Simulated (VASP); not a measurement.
# InBi under strain, part 3 of 5

How does the pressure of InBi answer to a change of volume? The bands are shown for each cell. All runs use PBEsol. The start is a cell from a database of measured crystal structures.

VASP 6.6.1; PBEsol; plane waves and PAW (In_d, Bi_d).

Still holding for the runs below: The k-mesh is coarse for a metal. Spin-orbit coupling is off here; with elements this heavy it splits and shifts levels by tenths of an eV or more.

So far, pressure (GPa): step 2 (reference run) -1.20; step 3 (bands, cell as listed) -1.19; step 4 (bands, volume times 1.04) -2.81.

## (5) Bands, volume times 1.08

The cell is expanded evenly, with fractional positions held.

File INCAR:

```
SYSTEM = InBi
PREC = Accurate
ENCUT = 400
EDIFF = 1E-06
NELM = 100
ISMEAR = -1
SIGMA = 0.05
LREAL = .FALSE.
ALGO = Normal
GGA = PS
NBANDS = 42
LORBIT = 11
LWAVE = .FALSE.
LCHARG = .FALSE.
KPAR = 4
```

File POSCAR:

```
InBi
1.0
    5.1350577679      0.0000000000      0.0000000000
    0.0000000000      5.1350577679      0.0000000000
    0.0000000000      0.0000000000      4.8949771450
In Bi
2 2
Direct
    0.0000000000      0.0000000000      0.0000000000
    0.5000000000      0.5000000000      0.0000000000
    0.0000000000      0.5000000000      0.3930000000
    0.5000000000      0.0000000000      0.6070000000
```

File KPOINTS:

```
Automatic mesh
0
Gamma
6 6 6
0 0 0
```

File KPOINTS_OPT:

```
Line mode
16
Line-mode
Reciprocal
  0.00000000   0.00000000   0.00000000 GAMMA
  0.00000000   0.50000000   0.00000000 X

  0.00000000   0.50000000   0.00000000 X
  0.50000000   0.50000000   0.00000000 M

  0.50000000   0.50000000   0.00000000 M
  0.00000000   0.00000000   0.00000000 GAMMA

  0.00000000   0.00000000   0.00000000 GAMMA
  0.00000000   0.00000000   0.50000000 Z

  0.00000000   0.00000000   0.50000000 Z
  0.00000000   0.50000000   0.50000000 R

  0.00000000   0.50000000   0.50000000 R
  0.50000000   0.50000000   0.50000000 A

  0.50000000   0.50000000   0.50000000 A
  0.00000000   0.00000000   0.50000000 Z

  0.00000000   0.50000000   0.00000000 X
  0.00000000   0.50000000   0.50000000 R

  0.50000000   0.50000000   0.00000000 M
  0.50000000   0.50000000   0.50000000 A
```

Potentials, in the order of the species: In_d and Bi_d (PBE family, release 64).

Command:

```sh
mpirun -np 4 vasp_std
```

Output:

```text
[... set-up lines as in an earlier step ...]
 entering main loop
       N       E                     dE             d eps       ncg     rms          rms(c)
DAV:   1     0.579233075985E+03    0.57923E+03   -0.23450E+04  3384   0.143E+03
DAV:   2     0.562031575804E+02   -0.52303E+03   -0.50914E+03  3384   0.424E+02
DAV:   3    -0.111932733223E+02   -0.67396E+02   -0.66478E+02  3848   0.171E+02
DAV:   4    -0.143891530974E+02   -0.31959E+01   -0.31888E+01  3960   0.400E+01
DAV:   5    -0.145824164454E+02   -0.19326E+00   -0.19324E+00  5516   0.834E+00    0.273E+00
DAV:   6    -0.145079002158E+02    0.74516E-01   -0.14163E-01  4324   0.395E+00    0.144E+00
DAV:   7    -0.144932344286E+02    0.14666E-01   -0.56565E-02  4594   0.201E+00    0.358E-01
DAV:   8    -0.144927532875E+02    0.48114E-03   -0.67850E-03  4482   0.743E-01    0.108E-01
DAV:   9    -0.144927677552E+02   -0.14468E-04   -0.44483E-04  5184   0.147E-01    0.324E-02
DAV:  10    -0.144927650702E+02    0.26850E-05   -0.35459E-05  4604   0.489E-02    0.979E-03
DAV:  11    -0.144927645615E+02    0.50862E-06   -0.26909E-06  3292   0.969E-03
   1 F= -.14492765E+02 E0= -.14488374E+02  d E =-.878141E-02
 Start KPOINTS_OPT (optional k-point list driver)
k-point batch [1-40\144]
       N       E                     dE             ncg
DAV:   1     0.486011148517E+04   -0.28893E+05     3384
DAV:   2    -0.159848848087E+05   -0.20845E+05     3392
DAV:   3    -0.186405535533E+05   -0.26557E+04     3844
DAV:   4    -0.187679604625E+05   -0.12741E+03     3818
DAV:   5    -0.187757208130E+05   -0.77604E+01     5392
DAV:   6    -0.187758184451E+05   -0.97632E-01     4920
DAV:   7    -0.187758215114E+05   -0.30663E-02     5136
DAV:   8    -0.187758216120E+05   -0.10061E-03     5002
DAV:   9    -0.187758216151E+05   -0.30883E-05     2618
DAV:  10    -0.187758216159E+05   -0.79506E-06     2230
[...]
k-point batch [121-144\144]
       N       E                     dE             ncg
DAV:   1     0.190436153792E+05   -0.29154E+05     2024
DAV:   2     0.657253632431E+04   -0.12471E+05     2016
DAV:   3     0.499159702115E+04   -0.15809E+04     2384
DAV:   4     0.491929432589E+04   -0.72303E+02     2420
DAV:   5     0.491486626312E+04   -0.44281E+01     3280
DAV:   6     0.491481842249E+04   -0.47841E-01     2934
DAV:   7     0.491481666250E+04   -0.17600E-02     3096
DAV:   8     0.491481660723E+04   -0.55271E-04     3036
DAV:   9     0.491481660568E+04   -0.15455E-05     1592
DAV:  10     0.491481660522E+04   -0.46532E-06     1458
```

It took 97 s on 4 MPI ranks of AMD EPYC 7R43, shared host; peak memory 1.2 GiB; 6.4 min of CPU time.

Parts of OUTCAR (step 5):

```text
   ENCUT  =  400.0 eV  29.40 Ry    5.42 a.u.   8.37  8.37  7.98*2*pi/ulx,y,z

   NELECT =      56.0000    total number of electrons

 E-fermi :   5.9699

 k-point     1 :       0.0000    0.0000    0.0000
  band No.  band energies     occupation
    ...
     23       1.6443      2.00000
     24       2.9485      2.00000
     25       2.9485      2.00000
     26       3.1336      2.00000
     27       4.2767      2.00000
     28       6.6522      0.00000
     29       6.9215      0.00000
     30       6.9215      0.00000
     31       9.3015      0.00000
     32       9.3015      0.00000
    ...

  Total       -3.6420686     -3.6420686     -2.5618319      0.0000000     -0.0000000      0.0000000
  in kB      -45.2082159    -45.2082159    -31.7994694      0.0000000     -0.0000000      0.0000000
  external PRESSURE =     -40.7386338 kB  Pullay stress =       0.0000000 kB

 POSITION                                       TOTAL-FORCE (eV/Angst)
 -----------------------------------------------------------------------------------
      0.00000      0.00000      0.00000         0.000000     -0.000000      0.000000
      2.56753      2.56753      0.00000        -0.000000      0.000000      0.000000
      0.00000      2.56753      1.92373         0.000000      0.000000     -0.142521
      2.56753      0.00000      2.97125        -0.000000      0.000000      0.142521
 -----------------------------------------------------------------------------------
    total drift:                                0.000000      0.000000      0.000000

  FREE ENERGIE OF THE ION-ELECTRON SYSTEM (eV)
  ---------------------------------------------------
  free  energy   TOTEN  =       -14.4927645615 eV

  energy  without entropy=      -14.4839831518  energy(sigma->0) =      -14.48837386

[... 5 parts as in an earlier step ...]

[... 11 further parts left out ...]
```

Numbers from this step:

```yaml
free_energy_toten: -14.49 eV
energy_at_zero_smearing: -14.49 eV
fermi_energy: 5.970 eV
pressure: -4.074 GPa
```

The electronic bands at the labelled points (eV, zero at the Fermi level; # counts the bands kept):

```
          point     #3     #4     #5     #6     #7     #8    #9   #10
              Γ  -3.02  -2.84  -1.69   0.68   0.95   0.95  3.33  3.33
0.47 of the way  -2.68  -1.71  -0.71  -0.42   0.10   1.98  2.12  2.88
              X  -1.53  -1.53  -1.46  -1.46   1.52   1.52  2.50  2.50
0.53 of the way  -1.26  -1.26  -0.64  -0.64   1.53   1.53  2.26  2.26
              M  -0.82  -0.82   0.38   0.38   0.72   0.72  0.89  0.89
0.47 of the way  -1.82  -1.52  -0.88   0.19   0.71   1.22  2.39  3.20
              Γ  -3.02  -2.84  -1.69   0.68   0.95   0.95  3.33  3.33
0.47 of the way  -2.64  -2.64  -0.36   0.16   0.42   0.42  2.15  2.89
              Z  -1.65  -1.65  -0.98  -0.98  -0.90   1.08  2.51  3.22
0.47 of the way  -1.79  -1.39  -1.30  -0.78   0.51   1.63  2.17  2.46
              R  -1.17  -1.17  -0.74  -0.74  -0.13  -0.13  1.94  1.94
0.47 of the way  -2.91  -2.91  -1.78  -1.78   1.78   1.78  3.82  3.82
              A  -3.67  -3.67  -3.27  -3.27   3.73   3.73  5.53  5.53
0.47 of the way  -3.27  -3.03  -1.31  -0.74   0.92   2.10  3.00  3.75
              Z  -1.65  -1.65  -0.98  -0.98  -0.90   1.08  2.51  3.22
      jump to X  -1.53  -1.53  -1.46  -1.46   1.52   1.52  2.50  2.50
0.47 of the way  -1.61  -1.61  -1.24  -1.24   1.26   1.26  3.14  3.14
              R  -1.17  -1.17  -0.74  -0.74  -0.13  -0.13  1.94  1.94
      jump to M  -0.82  -0.82   0.38   0.38   0.72   0.72  0.89  0.89
0.47 of the way  -2.31  -2.31  -1.91  -1.91   2.89   2.89  3.07  3.07
              A  -3.67  -3.67  -3.27  -3.27   3.73   3.73  5.53  5.53
```

Of the projections kept (In, Bi), the largest for each band there; the rest of the weight can lie on other orbitals:

```
point       #3       #4       #5       #6       #7       #8       #9      #10
    Γ  Bi 0.69  In 0.97  Bi 0.70  Bi 0.92  Bi 0.81  Bi 0.81  In 0.57  In 0.57
    X  Bi 0.72  Bi 0.72  Bi 0.76  Bi 0.76  In 0.71  In 0.71  Bi 0.62  Bi 0.62
    M  Bi 0.68  Bi 0.68  Bi 0.58  Bi 0.58  In 0.52  In 0.52  Bi 0.61  Bi 0.61
    Γ  Bi 0.69  In 0.97  Bi 0.70  Bi 0.92  Bi 0.81  Bi 0.81  In 0.57  In 0.57
    Z  Bi 0.93  Bi 0.93  In 0.58  In 0.58  Bi 0.90  In 0.82  In 0.59  Bi 0.62
    R  Bi 0.66  Bi 0.66  Bi 0.81  Bi 0.81  In 0.53  In 0.53  In 0.76  In 0.76
```

Force by atom:

```
atom  x (eV/Å)  y (eV/Å)  z (eV/Å)   size
 In1     0.000     0.000     0.000  0.000
 In2     0.000     0.000     0.000  0.000
 Bi3     0.000     0.000    -0.143  0.143
 Bi4     0.000     0.000     0.143  0.143
```

 The pressure is -4.07 GPa.

Between step 3 and this run (cell volume +8.0 %) the value for the pressure moves from -1.19 GPa to -4.07 GPa.

## (6) Bands, sheared, principal strains -1.9, -0.9, +2.9 %

The cell is sheared at fixed volume, which lowers its symmetry.

INCAR is that of step 5.

File POSCAR:

```
InBi
1.0
    4.9100000000      0.0110330000     -0.0029420000
    0.0110330000      5.0106490000      0.0864160000
   -0.0028040000      0.0823760000      4.8592730000
In Bi
2 2
Direct
    0.0000000000      0.0000000000      0.0000000000
    0.5000000000      0.5000000000      0.0000000000
    0.0000000000      0.5000000000      0.3930000000
    0.5000000000      0.0000000000      0.6070000000
```

KPOINTS is that of step 5.

File KPOINTS_OPT:

```
Line mode
16
Line-mode
Reciprocal
  0.50000000   0.00000000   0.00000000 X
  0.00000000   0.00000000   0.00000000 GAMMA

  0.00000000   0.00000000   0.00000000 GAMMA
  0.00000000   0.00000000  -0.50000000 Y

  0.50000000   0.00000000  -0.50000000 L
  0.00000000   0.00000000   0.00000000 GAMMA

  0.00000000   0.00000000   0.00000000 GAMMA
  0.00000000   0.50000000   0.50000000 Z

  0.50000000   0.50000000   0.50000000 N
  0.00000000   0.00000000   0.00000000 GAMMA

  0.00000000   0.00000000   0.00000000 GAMMA
  0.00000000   0.50000000   0.00000000 M

  0.50000000   0.50000000   0.00000000 R
  0.00000000   0.00000000   0.00000000 GAMMA
```

Command:

```sh
mpirun -np 4 vasp_std
```

Output:

```text
[... set-up lines as in an earlier step ...]
 entering main loop
       N       E                     dE             d eps       ncg     rms          rms(c)
DAV:   1     0.582898497055E+03    0.58290E+03   -0.23356E+04  9460   0.147E+03
DAV:   2     0.567601579872E+02   -0.52614E+03   -0.51216E+03  9432   0.429E+02
DAV:   3    -0.113467493437E+02   -0.68107E+02   -0.67144E+02 10686   0.172E+02
DAV:   4    -0.145527886991E+02   -0.32060E+01   -0.31994E+01 11148   0.402E+01
DAV:   5    -0.147438325609E+02   -0.19104E+00   -0.19102E+00 15180   0.830E+00    0.323E+00
DAV:   6    -0.146597423826E+02    0.84090E-01   -0.15060E-01 12152   0.428E+00    0.168E+00
DAV:   7    -0.146416928663E+02    0.18050E-01   -0.62074E-02 13024   0.220E+00    0.373E-01
DAV:   8    -0.146410650427E+02    0.62782E-03   -0.82000E-03 13144   0.819E-01    0.125E-01
DAV:   9    -0.146410502484E+02    0.14794E-04   -0.48363E-04 14654   0.158E-01    0.358E-02
DAV:  10    -0.146410462541E+02    0.39944E-05   -0.35766E-05 13006   0.510E-02    0.116E-02
DAV:  11    -0.146410451665E+02    0.10876E-05   -0.28998E-06  9324   0.109E-02    0.233E-03
DAV:  12    -0.146410450719E+02    0.94595E-07   -0.70047E-07  5824   0.745E-03
   1 F= -.14641045E+02 E0= -.14637301E+02  d E =-.748851E-02
 Start KPOINTS_OPT (optional k-point list driver)
k-point batch [1-112\112]
       N       E                     dE             ncg
DAV:   1     0.190189521069E+05   -0.51676E+05     9432
DAV:   2    -0.398450335734E+05   -0.58864E+05     9482
DAV:   3    -0.474453491937E+05   -0.76003E+04    10592
DAV:   4    -0.478124006866E+05   -0.36705E+03    11058
DAV:   5    -0.478336327256E+05   -0.21232E+02    14994
DAV:   6    -0.478339383025E+05   -0.30558E+00    13788
DAV:   7    -0.478339480647E+05   -0.97623E-02    14570
DAV:   8    -0.478339484003E+05   -0.33552E-03    13966
DAV:   9    -0.478339484091E+05   -0.87907E-05     7626
DAV:  10    -0.478339484116E+05   -0.25556E-05     6662
DAV:  11    -0.478339484129E+05   -0.12527E-05     5814
DAV:  12    -0.478339484136E+05   -0.72186E-06     5464
```

The job ended after 1.8 min (4 MPI ranks; peak memory 2.1 GiB; 7 min of CPU time).

OUTCAR, selected parts (step 6):

```text
   k-points           NKPTS =    112   k-points in BZ     NKDIM =    112   number of bands    NBANDS=     42

   ENCUT  =  400.0 eV  29.40 Ry    5.42 a.u.   8.01  8.17  7.93*2*pi/ulx,y,z

   NELECT =      56.0000    total number of electrons

 E-fermi :   6.8575

 k-point     1 :       0.0000    0.0000    0.0000
  band No.  band energies     occupation
    ...
     23       2.3437      2.00000
     24       3.4831      2.00000
     25       3.6314      2.00000
     26       4.1539      2.00000
     27       4.8150      2.00000
     28       7.5836      0.00000
     29       7.9229      0.00000
     30       8.0329      0.00000
     31       9.8924      0.00000
     32      10.1776      0.00000
    ...

  Total       -0.6389086     -1.1549221     -0.5953685     -0.0498023     -1.0205127      0.0355792
  in kB       -8.5650892    -15.4826679     -7.9813986     -0.6676408    -13.6808017      0.4769682
  external PRESSURE =     -10.6763852 kB  Pullay stress =       0.0000000 kB

 POSITION                                       TOTAL-FORCE (eV/Angst)
 -----------------------------------------------------------------------------------
      0.00000      0.00000      0.00000         0.006061      0.121205      0.043641
      2.46052      2.51084      0.04174        -0.006061     -0.121205     -0.043641
      0.00441      2.53770      1.95290         0.004460     -0.099492      0.000002
      2.45330      0.05552      2.94811        -0.004460      0.099492     -0.000002
 -----------------------------------------------------------------------------------
    total drift:                                0.000000     -0.000000      0.000000

  FREE ENERGIE OF THE ION-ELECTRON SYSTEM (eV)
  ---------------------------------------------------
  free  energy   TOTEN  =       -14.6410450719 eV

  energy  without entropy=      -14.6335565616  energy(sigma->0) =      -14.63730082

[... 15 further parts left out ...]
```

The path and its labels are those of the sheared lattice, so a letter need not mean the same point as in the unstrained cell.

Numbers from this step:

```yaml
scf_cycles: 12
irreducible_k_points: 112
symmetry_operations: 2
free_energy_toten: -14.64 eV
energy_at_zero_smearing: -14.64 eV
fermi_energy: 6.857 eV
pressure: -1.068 GPa
```

The electronic bands at the labelled points (eV, zero at the Fermi level; # counts the bands kept):

```
          point     #3     #4     #5     #6     #7     #8    #9   #10
              X  -1.85  -1.84  -1.60  -1.59   1.32   1.33  2.79  2.79
0.53 of the way  -2.99  -1.99  -0.85  -0.23   0.20   1.82  2.18  2.76
              Γ  -3.23  -2.70  -2.04   0.73   1.07   1.18  3.03  3.32
0.47 of the way  -2.83  -2.51  -0.53   0.18   0.41   0.44  2.14  2.97
              Y  -1.81  -1.76  -1.22  -1.08  -0.94   1.03  2.72  3.50
      jump to L  -1.27  -1.27  -0.88  -0.88  -0.11  -0.10  1.87  1.88
0.47 of the way  -2.38  -1.83  -0.80  -0.43  -0.05   1.91  2.37  2.81
              Γ  -3.23  -2.70  -2.04   0.73   1.07   1.18  3.03  3.32
0.47 of the way  -2.50  -1.66  -0.93  -0.48   0.15   1.79  2.49  2.63
              Z  -1.11  -1.10  -0.90  -0.66   0.07   0.15  1.90  2.08
      jump to N  -4.10  -4.10  -3.64  -3.63   4.19   4.24  5.73  5.79
0.47 of the way  -3.25  -2.04  -1.79  -0.23   1.02   1.86  2.64  3.47
              Γ  -3.23  -2.70  -2.04   0.73   1.07   1.18  3.03  3.32
0.47 of the way  -2.85  -2.03  -0.84  -0.38   0.16   1.74  2.32  2.93
              M  -1.96  -1.68  -1.61  -1.59   1.29   1.45  2.75  2.90
      jump to R  -1.08  -1.07   0.22   0.25   0.53   0.53  0.88  0.91
0.47 of the way  -2.13  -1.82  -1.03   0.24   0.71   1.22  2.34  3.20
              Γ  -3.23  -2.70  -2.04   0.73   1.07   1.18  3.03  3.32
```

Of the projections kept (In, Bi), the largest for each band there; the rest of the weight can lie on other orbitals:

```
point       #3       #4       #5       #6       #7       #8       #9      #10
    X  Bi 0.72  Bi 0.72  Bi 0.73  Bi 0.73  In 0.70  In 0.70  Bi 0.62  Bi 0.62
    Γ  Bi 0.68  In 0.96  Bi 0.69  Bi 0.91  Bi 0.80  Bi 0.81  In 0.66  In 0.58
    Y  Bi 0.72  Bi 0.87  In 0.62  In 0.60  Bi 0.87  In 0.80  In 0.60  Bi 0.73
    L  Bi 0.67  Bi 0.67  Bi 0.78  Bi 0.79  In 0.55  In 0.54  In 0.75  In 0.75
    Γ  Bi 0.68  In 0.96  Bi 0.69  Bi 0.91  Bi 0.80  Bi 0.81  In 0.66  In 0.58
    Z  Bi 0.68  Bi 0.68  Bi 0.79  Bi 0.81  In 0.55  In 0.56  In 0.76  In 0.74
```

Force by atom:

```
atom  x (eV/Å)  y (eV/Å)  z (eV/Å)   size
 In1     0.006     0.121     0.044  0.129
 In2    -0.006    -0.121    -0.044  0.129
 Bi3     0.004    -0.099     0.000  0.100
 Bi4    -0.004     0.099     0.000  0.100
```

 The pressure is -1.07 GPa, and the symmetry operations fall from 16 to 2.

[end of part 3 of 5]

[Lines on the potential files, build, host, timing and source positions are cut from VASP's logs without a mark.]

[Logs are printed without paths, hosts, clocks, repeated set-up lines and the standing remarks that a program may print on its own settings, such as how far it seeks lower states.]

[Hosts, paths, dates, database ids (printed as entryN), source tags and the programs' standing remarks are cut or masked in the printed files.]

[A measured line is paired with the nearest computed mode of its activity, which favours agreement.]

[In band tables of VASP the shares of atoms and orbitals are scaled to a sum of 1 inside the atoms' spheres.]
